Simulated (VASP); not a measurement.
# HfGeTe (P4/nmm) in VASP: notebook, part 2 of 3

VASP 6.6.1. Earlier steps stand in the parts before.

### 3 Single point, PBEsol (biaxial strain in the a-b plane: +1.5 %, then relaxed in part)

Input file INCAR:

```
SYSTEM = HfGeTe
ALGO     = Normal         ! electronic algorithm
EDIFF    = 1E-6           ! SCF threshold, eV
ENCUT    = 520            ! plane-wave cutoff, eV
GGA      = PS             ! functional
ISIF     = 2              ! what is computed and relaxed
ISMEAR   = 0              ! smearing method
LASPH    = .True.         ! aspherical terms in the spheres
LCHARG   = .True.         ! write CHGCAR
LELF     = .True.         ! ELF
LREAL    = .False.        ! projectors in reciprocal space
LVHAR    = .True.       
LWAVE    = .False.        ! write WAVECAR
NBANDS   = 39             ! bands
NELM     = 80             ! most SCF steps
PREC     = Accurate       ! precision mode
SIGMA    = 0.1            ! smearing width, eV
```

Input file KPOINTS:

```
k-points
0
Gamma
  10 10 4
  0 0 0
```

Input file POSCAR:

```
HfGeTe
1.0
    3.8955585960      0.0000000000      0.0000000000
    0.0000000000      3.8955585960      0.0000000000
    0.0000000000      0.0000000000      8.3450846235
Hf Ge Te
2 2 2
Direct
    0.0000000000      0.5000000000      0.2482525271
    0.5000000000      0.0000000000      0.7517474729
    0.0000000000      0.0000000000      0.0000000000
    0.5000000000      0.5000000000      0.0000000000
    0.0000000000      0.5000000000      0.6207414316
    0.5000000000      0.0000000000      0.3792585684
```

Potentials or basis: VASP PAW PBE potentials, release 64 (Hf_pv, Ge_d, Te).

On the command line:

```console
$ cat potpaw_PBE.64/Hf_pv/POTCAR potpaw_PBE.64/Ge_d/POTCAR potpaw_PBE.64/Te/POTCAR > POTCAR
$ mpirun -np 1 vasp_std > vasp.out
```

OUTCAR:

```text
SYSTEM = HfGeTe
   EDIFF = 1E-6
   ENCUT = 520
   GGA = PS
   ISIF = 2
   ISMEAR = 0
   LASPH = .True.
   LREAL = .False.
   NELM = 80
   PREC = Accurate

 ion  position               nearest neighbor table
   1  0.000  0.500  0.248-   3 2.84   4 2.84   3 2.84   4 2.84   6 2.96   6 2.96   6 2.96   6 2.96
                             5 3.11
   2  0.500  0.000  0.752-   3 2.84   4 2.84   4 2.84   3 2.84   5 2.96   5 2.96   5 2.96   5 2.96
                             6 3.11
   3  0.000  0.000  0.000-   4 2.75   4 2.75   4 2.75   4 2.75   2 2.84   2 2.84   1 2.84   1 2.84

   4  0.500  0.500  0.000-   3 2.75   3 2.75   3 2.75   3 2.75   2 2.84   1 2.84   1 2.84   2 2.84

   5  0.000  0.500  0.621-   2 2.96   2 2.96   2 2.96   2 2.96   1 3.11   6 3.41   6 3.41   6 3.41
                             6 3.41
   6  0.500  0.000  0.379-   1 2.96   1 2.96   1 2.96   1 2.96   2 3.11   5 3.41   5 3.41   5 3.41
                             5 3.41

  LATTYP: Found a simple tetragonal cell.
 ALAT       =     3.8955585960
 C/A-ratio  =     2.1422048771

  Lattice vectors:

 A1 = (   3.8955585960,   0.0000000000,   0.0000000000)
 A2 = (   0.0000000000,   3.8955585960,   0.0000000000)
 A3 = (   0.0000000000,   0.0000000000,   8.3450846235)

Analysis of symmetry for initial positions (statically):
=====================================================================
 Subroutine PRICEL returns:
 Original cell was already a primitive cell.

 Routine SETGRP: Setting up the symmetry group for a
 simple tetragonal supercell.

 Subroutine GETGRP returns: Found 16 space group operations
 (whereof  8 operations were pure point group operations)
 out of a pool of 16 trial point group operations.

The static configuration has the point symmetry D_2d.
 The point group associated with its full space group is D_4h.

Analysis of symmetry for dynamics (positions and initial velocities):
=====================================================================
 Subroutine PRICEL returns:
 Original cell was already a primitive cell.

 Routine SETGRP: Setting up the symmetry group for a
 simple tetragonal supercell.

 Subroutine GETGRP returns: Found 16 space group operations
 (whereof  8 operations were pure point group operations)
 out of a pool of 16 trial point group operations.

The dynamic configuration has the point symmetry D_2d.
 The point group associated with its full space group is D_4h.

 Subroutine INISYM returns: Found 16 space group operations
 (whereof  8 operations are pure point group operations),
 and found     1 'primitive' translations

----------------------------------------------------------------------------------------

                                     Primitive cell

  volume of cell :     126.6398

  direct lattice vectors                    reciprocal lattice vectors
     3.895558596  0.000000000  0.000000000     0.256702595  0.000000000  0.000000000
     0.000000000  3.895558596  0.000000000     0.000000000  0.256702595  0.000000000
     0.000000000  0.000000000  8.345084624     0.000000000  0.000000000  0.119831020

  length of vectors
     3.895558596  3.895558596  8.345084624     0.256702595  0.256702595  0.119831020

  position of ions in fractional coordinates (direct lattice)
     0.000000000  0.500000000  0.248252527
     0.500000000  0.000000000  0.751747473
     0.000000000  0.000000000  0.000000000
     0.500000000  0.500000000  0.000000000
     0.000000000  0.500000000  0.620741432
     0.500000000  0.000000000  0.379258568
[... 38 lines left out ...]
  0.000000  0.000000  0.000000      1.000000
  0.100000  0.000000  0.000000      4.000000
  0.200000  0.000000  0.000000      4.000000
  0.300000  0.000000  0.000000      4.000000
  0.400000  0.000000  0.000000      4.000000
  0.500000  0.000000  0.000000      2.000000
[... 16 lines left out ...]
  0.100000  0.000000  0.250000      8.000000
  0.200000  0.000000  0.250000      8.000000
 [... further k-points ...]
   k-points           NKPTS =     63   k-points in BZ     NKDIM =     63   number of bands    NBANDS=     39
   number of dos      NEDOS =    301   number of ions     NIONS =      6
   total plane-waves  NPLWV =  57600
   dimension x,y,z NGX =    30 NGY =   30 NGZ =   64
   dimension x,y,z NGXF=    60 NGYF=   60 NGZF=  128
   ions per type =               2   2   2
   NGX,Y,Z   is equivalent  to a cutoff of  12.80, 12.80, 12.75 a.u.
   NGXF,Y,Z  is equivalent  to a cutoff of  25.61, 25.61, 25.50 a.u.
 SYSTEM =  HfGeTe
   PREC   = accura    normal or accurate (medium, high low for compatibility)
   ISTART =      0    job   : 0-new  1-cont  2-samecut
   ICHARG =      2    charge: 1-file 2-atom 10-const
   ISPIN  =      1    spin polarized calculation?
   LNONCOLLINEAR =      F non collinear calculations
   LSORBIT =      F    spin-orbit coupling
   LASPH  =      T    aspherical Exc in radial PAW
   ENCUT  =  520.0 eV  38.22 Ry    6.18 a.u.   7.24  7.24 15.52*2*pi/ulx,y,z
   NELM   =     80;   NELMIN=  2; NELMDL= -5     # of ELM steps
   EDIFF  = 0.1E-05   stopping-criterion for ELM
   LREAL  =      F    real-space projection
   EDIFFG = 0.1E-04   stopping-criterion for IOM
   NSW    =      0    number of steps for IOM
   IBRION =     -1    ionic relax: 0-MD 1-quasi-New 2-CG
   NFREE  =      0    steps in history (QN), initial steepest desc. (CG)
   ISIF   =      2    stress and relaxation
   ISYM   =      2    0-nonsym 1-usesym 2-fastsym
   POTIM  = 0.5000    time-step for ionic-motion
   TEBEG  =    0.0;   TEEND  =   0.0 temperature during run
   PSTRESS=    0.0 pullay stress
   NELECT =      60.0000    total number of electrons
   NUPDOWN=      -1.0000    fix difference up-down
   EMIN   =  10.00;   EMAX   =-10.00  energy-range for DOS
   EFERMI =   0.00;   METHOD = LEGACY
   ISMEAR =     0;   SIGMA  =   0.10  broadening in eV -4-tet -1-fermi 0-gaus
   EFERMI_NEDOS =   21; number of points for ismear=-14 and -15
   IALGO  =     38    algorithm
   IMIX   =      4    mixing-type and parameters
     AMIX     =   0.40;   BMIX     =  1.00
     AMIX_MAG =   1.60;   BMIX_MAG =  1.00
  volume/ion in A,a.u.               =      21.11       142.43
  Fermi-wavevector in a.u.,A,eV,Ry     =   1.276248  2.411760 22.161301  1.628810
  Thomas-Fermi vector in A             =   2.408915
   LORBIT       =      0    0 simple, 1 ext, 2 COOP (PROOUT), +10 PAW based schemes
   GGA     = PS    functional components
   LHFCALC =     F    Hartree Fock is set to
   AEXX    =    0.0000 exact exchange contribution
   IVDW    =     0    specifies the selected vdW correction
   LEPSILON=     F    determine dielectric tensor
   LRPA    =     F    only Hartree local field effects (RPA)
 non-spin polarized calculation
 Gauss-broadening in eV      SIGMA  =   0.10
  energy-cutoff  :      520.00
  volume of cell :      126.64
 maximum number of plane-waves:      3444
 NGX is ok and might be reduce to    30
   NGX = 15   NGY = 15   NGZ = 31

 number of electron      60.0000048 magnetization

 Free energy of the ion-electron system (eV)
  ---------------------------------------------------
  ext. energy  EPLUGINS =         0.00000000
  ---------------------------------------------------
  free energy    TOTEN  =       -42.36590291 eV

  energy without entropy =      -42.35820793  energy(sigma->0) =      -42.36205542

 E-fermi :   7.8184     XC(G=0): -11.3150

 val. band max:        7.7930435535   @ k =   0.2000   0.2000   0.0000
 cond. band min:       7.8394694917   @ k =   0.3000   0.1000   0.0000
 fundamental gap:      0.0464259381
 Fermi energy:         7.8184142638

 k-point     1 :       0.0000    0.0000    0.0000
  band No.  band energies     occupation
      1     -23.5675      2.00000
      2     -23.5675      2.00000
      3     -23.5668      2.00000
      4     -23.5668      2.00000
      5     -23.5046      2.00000
      6     -23.4910      2.00000
[... 997 lines left out ...]
     38      11.1520      0.00000
     39      11.8476      0.00000

 [... further k-points ...]
[... 5 lines left out ...]
  --------------------------------------------------------------------------------------
  -------------------------------------------------------------------------------------
  Total       -2.2648950     -2.2648950     -0.2052459      0.0000000      0.0000000     -0.0000000
  in kB      -28.6542098    -28.6542098     -2.5966582      0.0000000      0.0000000     -0.0000000
  external PRESSURE =     -19.9683593 kB  Pullay stress =       0.0000000 kB

 VOLUME and BASIS-vectors are now :
 -----------------------------------------------------------------------------
  energy-cutoff  :      520.00
  volume of cell :      126.64
      direct lattice vectors                 reciprocal lattice vectors
     3.895558596  0.000000000  0.000000000     0.256702595  0.000000000  0.000000000
     0.000000000  3.895558596  0.000000000     0.000000000  0.256702595  0.000000000
     0.000000000  0.000000000  8.345084624     0.000000000  0.000000000  0.119831020

 POSITION                                       TOTAL-FORCE (eV/Angst)
 -----------------------------------------------------------------------------------
      0.00000      1.94778      2.07169        -0.000000     -0.000000     -0.014937
      1.94778      0.00000      6.27340         0.000000     -0.000000      0.014937
      0.00000      0.00000      0.00000         0.000000     -0.000000      0.000000
      1.94778      1.94778      0.00000        -0.000000      0.000000      0.000000
      0.00000      1.94778      5.18014        -0.000000      0.000000      0.003029
      1.94778      0.00000      3.16494         0.000000     -0.000000     -0.003029
 -----------------------------------------------------------------------------------
    total drift:                                0.000000      0.000000      0.000000

  FREE ENERGIE OF THE ION-ELECTRON SYSTEM (eV)
  ---------------------------------------------------
  free  energy   TOTEN  =       -42.3659029071 eV

  energy  without entropy=      -42.3582079349  energy(sigma->0) =      -42.36205542
```

Wall time 6 min (1 thread of Oxide Virtual Turin-like, shared host); peak memory 0.39 GiB.

What came out:

```
Free energy            : -42.3659 eV
Pressure               : -2.0 GPa
Largest force          : 0.015 eV/Å
Band gap on the k mesh : zero (band 30 reaches 8.09 eV, above the bottom of band 31 at 7.68 eV)
```

Forces in eV/Å, atoms in the order of the input:
```
Hf   0.000  0.000 -0.015
Hf   0.000  0.000  0.015
Ge   0.000  0.000  0.000
Ge   0.000  0.000  0.000
Te   0.000  0.000  0.003
Te   0.000  0.000 -0.003
```

Stress tensor (GPa, compression positive):
```
-2.87  0.00  0.00
 0.00 -2.87  0.00
 0.00  0.00 -0.26
```

Levels at points of the mesh, in eV from the Fermi level:
```tsv
k point	band 26	band 27	band 28	band 29	band 30	band 31	band 32	band 33	band 34	band 35
(0.00, 0.00, 0.00)	-2.67	-2.15	-1.04	-1.04	-0.45	-0.14	0.27	1.23	1.38	1.47
(0.50, 0.00, 0.00)	-2.63	-1.67	-1.67	-0.78	-0.78	0.41	0.41	1.72	1.72	2.52
(0.50, 0.50, 0.00)	-3.97	-3.47	-3.47	-2.04	-2.04	2.01	2.01	2.71	2.71	3.20
(0.00, 0.00, 0.50)	-2.42	-2.33	-2.23	-0.96	-0.96	0.37	0.53	1.30	1.30	1.71
(0.50, 0.00, 0.50)	-3.02	-1.26	-1.26	-0.42	-0.42	0.87	0.87	1.67	1.67	2.38
(0.50, 0.50, 0.50)	-3.38	-2.94	-2.94	-2.16	-2.16	1.05	1.05	2.28	2.28	2.71
```

Caveat: the cell differs from its parent crystal (biaxial strain in the a-b plane: +1.5 %, then relaxed in part); the PAW data sets were made with another functional, which shifts forces and pressure a little; spin-orbit coupling is left out, which moves the levels of the heavy elements.

(Continued in part 3 of 3.)
